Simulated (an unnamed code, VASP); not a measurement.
# Cross-check of SnPHO3 between VASP and the unnamed code

Aim: how closely do two programs agree when they are given the same cell, functional and k mesh? The cell is taken from a series of runs on this material, whose earlier steps may have relaxed, scaled, displaced or heated it; both programs get it as it stands.

Method: plane waves, with VASP 6.6.1 beside it; r2SCAN, in the unnamed code.

**1. The structure**

Symmetry: Cc, No. 9, monoclinic system. The conventional cell has a = 7.076 Å, b = 12.347 Å, c = 4.682 Å, α = 90.00°, β = 120.93°, γ = 90.00°. Nearest to Sn lie 3 O at 2.17 to 2.24 Å. H has 1 P at 1.41 Å nearest. Nearest to P lie 1 H at 1.41 Å and 3 O at 1.54 to 1.55 Å. Nearest to O lie 1 P at 1.54 Å and 1 Sn at 2.24 Å. O has 1 P at 1.54 Å and 1 Sn at 2.17 Å nearest. Nearest to O lie 1 P at 1.55 Å and 1 Sn at 2.19 Å. Farther neighbours and most contacts between anions are not listed.

As a file:

```cif
data_structure
_symmetry_space_group_name_H-M 'Cc'
_symmetry_Int_Tables_number 9
_cell_length_a 7.0757
_cell_length_b 12.3468
_cell_length_c 4.6819
_cell_angle_alpha 90.000
_cell_angle_beta 120.930
_cell_angle_gamma 90.000
_cell_volume 350.86
loop_
_atom_site_label
_atom_site_type_symbol
_atom_site_symmetry_multiplicity
_atom_site_Wyckoff_symbol
_atom_site_fract_x
_atom_site_fract_y
_atom_site_fract_z
_atom_site_occupancy
Sn1 Sn 4 a 0.10387 0.86149 0.05869 1
H1 H 4 a 0.64275 0.94471 0.10307 1
P1 P 4 a 0.49784 0.86354 0.89107 1
O1 O 4 a 0.31514 0.92218 0.58094 1
O2 O 4 a 0.64560 0.78876 0.82601 1
O3 O 4 a 0.40443 0.80330 0.08335 1
```

**2. VASP: G0W0 gap, r2SCAN**

Quasiparticle shifts depend on high empty states and on the cores, so they are the hardest test of two PAW sets.

Lines of VASP's logs that name or quote its potential files are left out.

The run reads the wave functions of an earlier VASP run, which isn't shown here.

The input, INCAR:

```
SYSTEM = SnPHO3
PREC = Accurate
ENCUT = 440
ISMEAR = 0
SIGMA = 0.01
LREAL = .FALSE.
METAGGA = R2SCAN
LASPH = .TRUE.
NBANDS = 416
ALGO = EVGW0
NELMGW = 1
ENCUTGW = 96
NOMEGA = 64
PRECFOCK = Fast
NBANDSGW = 48
LWAVE = .FALSE.
LCHARG = .FALSE.
```

The input, POSCAR:

```
SnPHO3
1.0
    3.5378500000     -6.1734000000      0.0000000000
    3.5378500000      6.1734000000      0.0000000000
   -2.4064519505      0.0000000000      4.0161146174
Sn H P O
2 2 2 6
Direct
    0.0346348397      0.7576168482      0.9413116492
    0.7576168482      0.0346348397      0.4413116492
    0.4125363365      0.3019608886      0.8969282820
    0.3019608886      0.4125363365      0.3969282820
    0.6386177545      0.3656956079      0.1089343280
    0.3656956079      0.6386177545      0.6089343280
    0.7626875130      0.6070401173      0.4190579079
    0.6070401173      0.7626875130      0.9190579079
    0.5656347291      0.1431609431      0.1739910490
    0.1431609431      0.5656347291      0.6739910490
    0.7922713772      0.3988630448      0.9166467840
    0.3988630448      0.7922713772      0.4166467840
```

The input, KPOINTS:

```
Automatic mesh
0
Gamma
2 2 4
0 0 0
```

Potentials, in the order of the species: Sn_d_GW, H_GW, P_GW and O_GW (PBE family, release 64).

Launch:

```console
$ mpirun -np 8 vasp_std
```

Numbers of over 12 decimals in the logs are rounded to 6 here.

Output:

```text
[banner, memory and clock lines left out]
running    8 mpi-ranks, on    1 nodes
 distrk:  each k-point on    8 cores,    1 groups
 distr:  one band on    1 cores,    8 groups

 POSCAR found type information on POSCAR SnH P O
 POSCAR found :  4 types and      12 ions
|                                                                             |
|           W    W    AA    RRRRR   N    N  II  N    N   GGGG   !!!           |
|           W    W   A  A   R    R  NN   N  II  NN   N  G    G  !!!           |
|           W    W  A    A  R    R  N N  N  II  N N  N  G       !!!           |
|           W WW W  AAAAAA  RRRRR   N  N N  II  N  N N  G  GGG   !            |
|           WW  WW  A    A  R   R   N   NN  II  N   NN  G    G                |
|           W    W  A    A  R    R  N    N  II  N    N   GGGG   !!!           |
|                                                                             |
|     For optimal performance we recommend to set                             |
|       NCORE = 2 up to number-of-cores-per-socket                            |
|     NCORE specifies how many cores store one orbital (NPAR=cpu/NCORE).      |
|     This setting can greatly improve the performance of VASP for DFT.       |
|     The default, NCORE=1 might be grossly inefficient on modern             |
|     multi-core architectures or massively parallel machines. Do your        |
|     Unfortunately you need to use the default for GW and RPA                |
|     calculations (for HF NCORE is supported but not extensively tested      |
|     yet).                                                                   |
|                                                                             |

|                                                                             |
|               ----> ADVICE to this user running VASP <----                  |
|                                                                             |
|     You enforced a specific xc type in the INCAR file but a different       |
|     [... a line on the potential file left out ...]
|     I HOPE YOU KNOW WHAT YOU ARE DOING!                                     |
|                                                                             |

|                                                                             |
|           W    W    AA    RRRRR   N    N  II  N    N   GGGG   !!!           |
|           W    W   A  A   R    R  NN   N  II  NN   N  G    G  !!!           |
|           W    W  A    A  R    R  N N  N  II  N N  N  G       !!!           |
|           W WW W  AAAAAA  RRRRR   N  N N  II  N  N N  G  GGG   !            |
|           WW  WW  A    A  R   R   N   NN  II  N   NN  G    G                |
|           W    W  A    A  R    R  N    N  II  N    N   GGGG   !!!           |
|                                                                             |
|     The default for ENCUTGWSOFT is different in this version of VASP.       |
|     please manually set ENCUTGWSOFT =96 in the INCAR file.                  |
|                                                                             |

 LDA part: xc-table for (None), standard interpolation
 found WAVECAR, reading the header
 POSCAR, INCAR and KPOINTS ok, starting setup
 FFT: planning ... GRIDC
 FFT: planning ... GRID_SOFT
 FFT: planning ... GRID
 reading WAVECAR
 the WAVECAR file was read successfully
 initial charge from wavefunction

 The Fermi energy was updated, please check that it is located mid-gap
 values below the HOMO (VB) or above the LUMO (CB) will cause erroneous energies
 E-fermi :   3.5237

 calculate exact exchange contribution
 the WAVEDER file was read successfully
energies w=
    0.000    0.000    0.986    0.000    1.969    0.000    2.948    0.000
    3.921    0.000    4.887    0.000    5.843    0.000    6.789    0.000
    7.723    0.000    8.646    0.000    9.556    0.000   10.455    0.000
   11.341    0.000   12.215    0.000   13.079    0.000   13.932    0.000
   14.776    0.000   15.613    0.000   16.442    0.000   17.266    0.000
   18.086    0.000   18.904    0.000   19.721    0.000   20.539    0.000
   21.359    0.000   22.184    0.000   23.016    0.000   23.856    0.000
   24.707    0.000   25.572    0.000   26.453    0.000   27.353    0.000
   28.275    0.000   29.222    0.000   30.199    0.000   31.209    0.000
   32.256    0.000   33.347    0.000   34.487    0.000   35.682    0.000
   36.941    0.000   38.270    0.000   39.682    0.000   41.187    0.000
   42.799    0.000   44.533    0.000   46.409    0.000   48.450    0.000
   50.683    0.000   53.142    0.000   55.867    0.000   58.910    0.000
   62.334    0.000   66.223    0.000   70.682    0.000   75.852    0.000
   81.921    0.000   89.151    0.000   97.909    0.000  108.737    0.000
  122.459    0.000  140.401    0.000  164.832    0.000  200.000    0.000
 responsefunction array rank=     392
 LDA part: xc-table for (None), standard interpolation

 allocating   8 responsefunctions rank=   392
 shmem allocating  64 responsefunctions rank=   392
 response function shared by NCSHMEM nodes    1
 Doing            8  frequencies on each core in blocks of           64
NQ=   1    0.0000    0.0000    0.0000,
|.........|.........|.........|.........|.........|.........|.........|.........
 performed        819000 updates of chi_q(r,r)
 total number of BLAS operations        901.90 Gflops
NQ=   2    0.5000    0.0000    0.0000,
|.........|.........|.........|.........|.........|.........|.........|.........
 performed       1757000 updates of chi_q(r,r)
 total number of BLAS operations       1952.52 Gflops
NQ=   3    0.5000    0.5000    0.0000,
|.........|.........|.........|.........|.........|.........|.........|.........
 performed       2576000 updates of chi_q(r,r)
 total number of BLAS operations       2869.07 Gflops
NQ=   4    0.0000    0.0000    0.2500,
|.........|.........|.........|.........|.........|.........|.........|.........
 performed       3514000 updates of chi_q(r,r)
 total number of BLAS operations       3925.31 Gflops
NQ=   5    0.5000    0.0000    0.2500,
|.........|.........|.........|.........|.........|.........|.........|.........
 performed       4612000 updates of chi_q(r,r)
 total number of BLAS operations       5154.67 Gflops
NQ=   6    0.5000    0.5000    0.2500,
|.........|.........|.........|.........|.........|.........|.........|.........
 performed       5550000 updates of chi_q(r,r)
 total number of BLAS operations       6222.21 Gflops
NQ=   7    0.0000    0.0000    0.5000,
|.........|.........|.........|.........|.........|.........|.........|.........
 performed       6369000 updates of chi_q(r,r)
 total number of BLAS operations       7208.66 Gflops
NQ=   8    0.5000    0.0000    0.5000,
|.........|.........|.........|.........|.........|.........|.........|.........
 performed       7307000 updates of chi_q(r,r)
 total number of BLAS operations       8248.07 Gflops
NQ=   9    0.5000    0.5000    0.5000,
|.........|.........|.........|.........|.........|.........|.........|.........
 performed       8126000 updates of chi_q(r,r)
 total number of BLAS operations       9164.62 Gflops
 resolving degeneracies of screened two electron integrals

 calculate QP shifts <psi_nk| G(iteration)W_0 |psi_nk>: iteration 1
 entering main loop
```

Parts of OUTCAR (step 2):

```text
ion  position               nearest neighbor table
   1  0.035  0.758  0.941-  10 2.17  11 2.19   7 2.24
   2  0.758  0.035  0.441-   9 2.17  12 2.19   8 2.24
   3  0.413  0.302  0.897-   5 1.41
   4  0.302  0.413  0.397-   6 1.41
   5  0.639  0.366  0.109-   3 1.41   9 1.54   7 1.54  11 1.55
   6  0.366  0.639  0.609-   4 1.41  10 1.54   8 1.54  12 1.55
   7  0.763  0.607  0.419-   5 1.54   1 2.24
   8  0.607  0.763  0.919-   6 1.54   2 2.24
   9  0.566  0.143  0.174-   5 1.54   2 2.17
  10  0.143  0.566  0.674-   6 1.54   1 2.17
  11  0.792  0.399  0.917-   5 1.55   1 2.19
  12  0.399  0.792  0.417-   6 1.55   2 2.19

  LATTYP: Found a base centered monoclinic cell.
 ALAT       =     7.0757000000
 B/A-ratio  =     1.7449580960
 C/A-ratio  =     0.6616871829
 COS(beta)  =    -0.5139904634

 Subroutine GETGRP returns: Found  2 space group operations
 (whereof  1 operations were pure point group operations)

The static configuration has the point symmetry C_1 .
 The point group associated with its full space group is C_1h.

 Found      9 irreducible k-points:

   k-points           NKPTS =      9   k-points in BZ     NKDIM =     16   number of bands    NBANDS=    416

   dimension x,y,z NGX =    50 NGY =   50 NGZ =   32
   dimension x,y,z NGXF=   100 NGYF=  100 NGZF=   64

   ENCUT  =  440.0 eV  32.34 Ry    5.69 a.u.  12.17 12.17  8.01*2*pi/ulx,y,z

   NELECT =      76.0000    total number of electrons

  energy-cutoff  :      440.00
  volume of cell :      175.43
      direct lattice vectors                 reciprocal lattice vectors
     3.537850000 -6.173400000  0.000000000     0.141328773 -0.080992646  0.084684063
     3.537850000  6.173400000  0.000000000     0.141328773  0.080992646  0.084684063
    -2.406451951  0.000000000  4.016114617     0.000000000  0.000000000  0.248996878

 k-points in reciprocal lattice and weights: Automatic mesh
   0.00000000  0.00000000  0.00000000       0.062
   0.50000000  0.00000000  0.00000000       0.125
   0.50000000  0.50000000  0.00000000       0.062
   0.00000000  0.00000000  0.25000000       0.125
   0.50000000  0.00000000  0.25000000       0.250
   0.50000000  0.50000000  0.25000000       0.125
   0.00000000  0.00000000  0.50000000       0.062
   0.50000000  0.00000000  0.50000000       0.125
   0.50000000  0.50000000  0.50000000       0.062

 E-fermi :   3.5237

 QP shifts <psi_nk| G(iteration)W_0 |psi_nk>: iteration 1
 for sc-GW calculations column KS-energies equals QP-energies in previous step
 and V_xc(KS)=  KS-energies - (<T + V_ion + V_H > + <T+V_H+V_ion>^1  + <V_x>^1)
 k-point   1 :       0.0000    0.0000    0.0000
  band No.  KS-energies  QP-energies   sigma(KS)   V_xc(KS)     V^pw_x(r,r')   Z            occupation Imag(sigma)
    ...
     35      -0.3818      -1.1393     -19.6311     -18.6505     -23.5228       0.7724       2.0000       0.1475
     36      -0.2983      -0.9926     -20.1564     -19.2452     -24.4834       0.7620       2.0000       0.1614
     37       0.6421      -0.1666     -17.3028     -16.2822     -19.8441       0.7924       2.0000       0.1109
     38       1.5556       0.8374     -16.2642     -15.3699     -17.9797       0.8031       2.0000       0.0861
     39       5.7573       6.5232      -9.0144      -9.9427      -5.7526       0.8251       0.0000      -0.1036
     40       7.0045       7.9814     -10.4897     -11.6941      -7.2074       0.8111       0.0000      -0.1154
     41       7.0586       7.8991      -8.5594      -9.5865      -5.0861       0.8183       0.0000      -0.1210
     42       7.2777       8.2224      -9.9706     -11.1339      -6.5720       0.8121       0.0000      -0.1203
    ...

 k-point   2 :       0.5000    0.0000    0.0000
  band No.  KS-energies  QP-energies   sigma(KS)   V_xc(KS)     V^pw_x(r,r')   Z            occupation Imag(sigma)
    ...
     35      -0.4395      -1.2133     -19.7457     -18.7380     -23.8244       0.7679       2.0000       0.1550
     36      -0.2741      -0.9575     -20.3569     -19.4601     -24.7118       0.7621       2.0000       0.1616
     37       0.6127      -0.1855     -16.2389     -15.2346     -18.5095       0.7947       2.0000       0.1063
     38       1.2870       0.5303     -16.2987     -15.3549     -18.1585       0.8018       2.0000       0.0908
     39       6.3095       7.1577      -9.6390     -10.6740      -6.2844       0.8194       0.0000      -0.1083
     40       6.5498       7.3855      -9.5705     -10.5907      -6.2161       0.8192       0.0000      -0.1117
     41       6.9403       7.8702      -9.6385     -10.7815      -6.2675       0.8136       0.0000      -0.1187
     42       7.5790       8.4940      -9.5037     -10.6259      -5.9602       0.8154       0.0000      -0.1235
    ...

 k-point   3 :       0.5000    0.5000    0.0000
  band No.  KS-energies  QP-energies   sigma(KS)   V_xc(KS)     V^pw_x(r,r')   Z            occupation Imag(sigma)
    ...
     35      -0.3300      -1.0207     -20.2417     -19.3390     -24.4550       0.7651       2.0000       0.1566
     36      -0.3182      -1.0049     -20.3005     -19.3979     -24.6885       0.7608       2.0000       0.1639
     37       0.7991      -0.0082     -15.7973     -14.7882     -17.7698       0.8001       2.0000       0.0982
     38       0.8065      -0.0663     -15.8620     -14.7747     -17.7167       0.8028       2.0000       0.0958
     39       6.0699       6.8961      -8.7351      -9.7410      -5.4145       0.8213       0.0000      -0.1083
     40       6.4810       7.3403      -9.9714     -11.0182      -6.7336       0.8209       0.0000      -0.1059
     41       7.0409       7.9508     -10.2375     -11.3555      -6.8701       0.8139       0.0000      -0.1153
     42       7.1781       8.1104     -10.0657     -11.2079      -6.6412       0.8163       0.0000      -0.1143
    ...

 k-point   4 :       0.0000    0.0000    0.2500
  band No.  KS-energies  QP-energies   sigma(KS)   V_xc(KS)     V^pw_x(r,r')   Z            occupation Imag(sigma)
    ...
     35      -0.4147      -1.1714     -19.6908     -18.7041     -23.7328       0.7669       2.0000       0.1557
     36      -0.0271      -0.6981     -20.0783     -19.2031     -24.2534       0.7667       2.0000       0.1544
     37       0.4756      -0.3479     -16.7811     -15.7404     -19.2194       0.7913       2.0000       0.1118
     38       1.2586       0.5030     -16.2569     -15.3133     -18.0991       0.8008       2.0000       0.0915
     39       5.7355       6.5288      -9.2456     -10.2092      -5.9954       0.8232       0.0000      -0.1042
     40       6.3322       7.1480      -9.0360     -10.0354      -5.8776       0.8163       0.0000      -0.1117
     41       7.0650       8.0026      -9.8309     -10.9820      -6.4386       0.8145       0.0000      -0.1165
     42       7.6722       8.6584     -10.2212     -11.4328      -6.8382       0.8140       0.0000      -0.1179
    ...

[... 4 further parts left out ...]
```

[end of part 1 of 2]

[Lines on the potential files, build, host, timing and source positions are cut from VASP's logs without a mark.]

[Logs are printed without paths, hosts, clocks, repeated set-up lines and the standing remarks that a program may print on its own settings, such as how far it seeks lower states.]

[Hosts, paths, dates, database ids (printed as entryN), source tags and the programs' standing remarks are cut or masked in the printed files.]

[VASP runs that did not converge can be left out without a line of their own.]
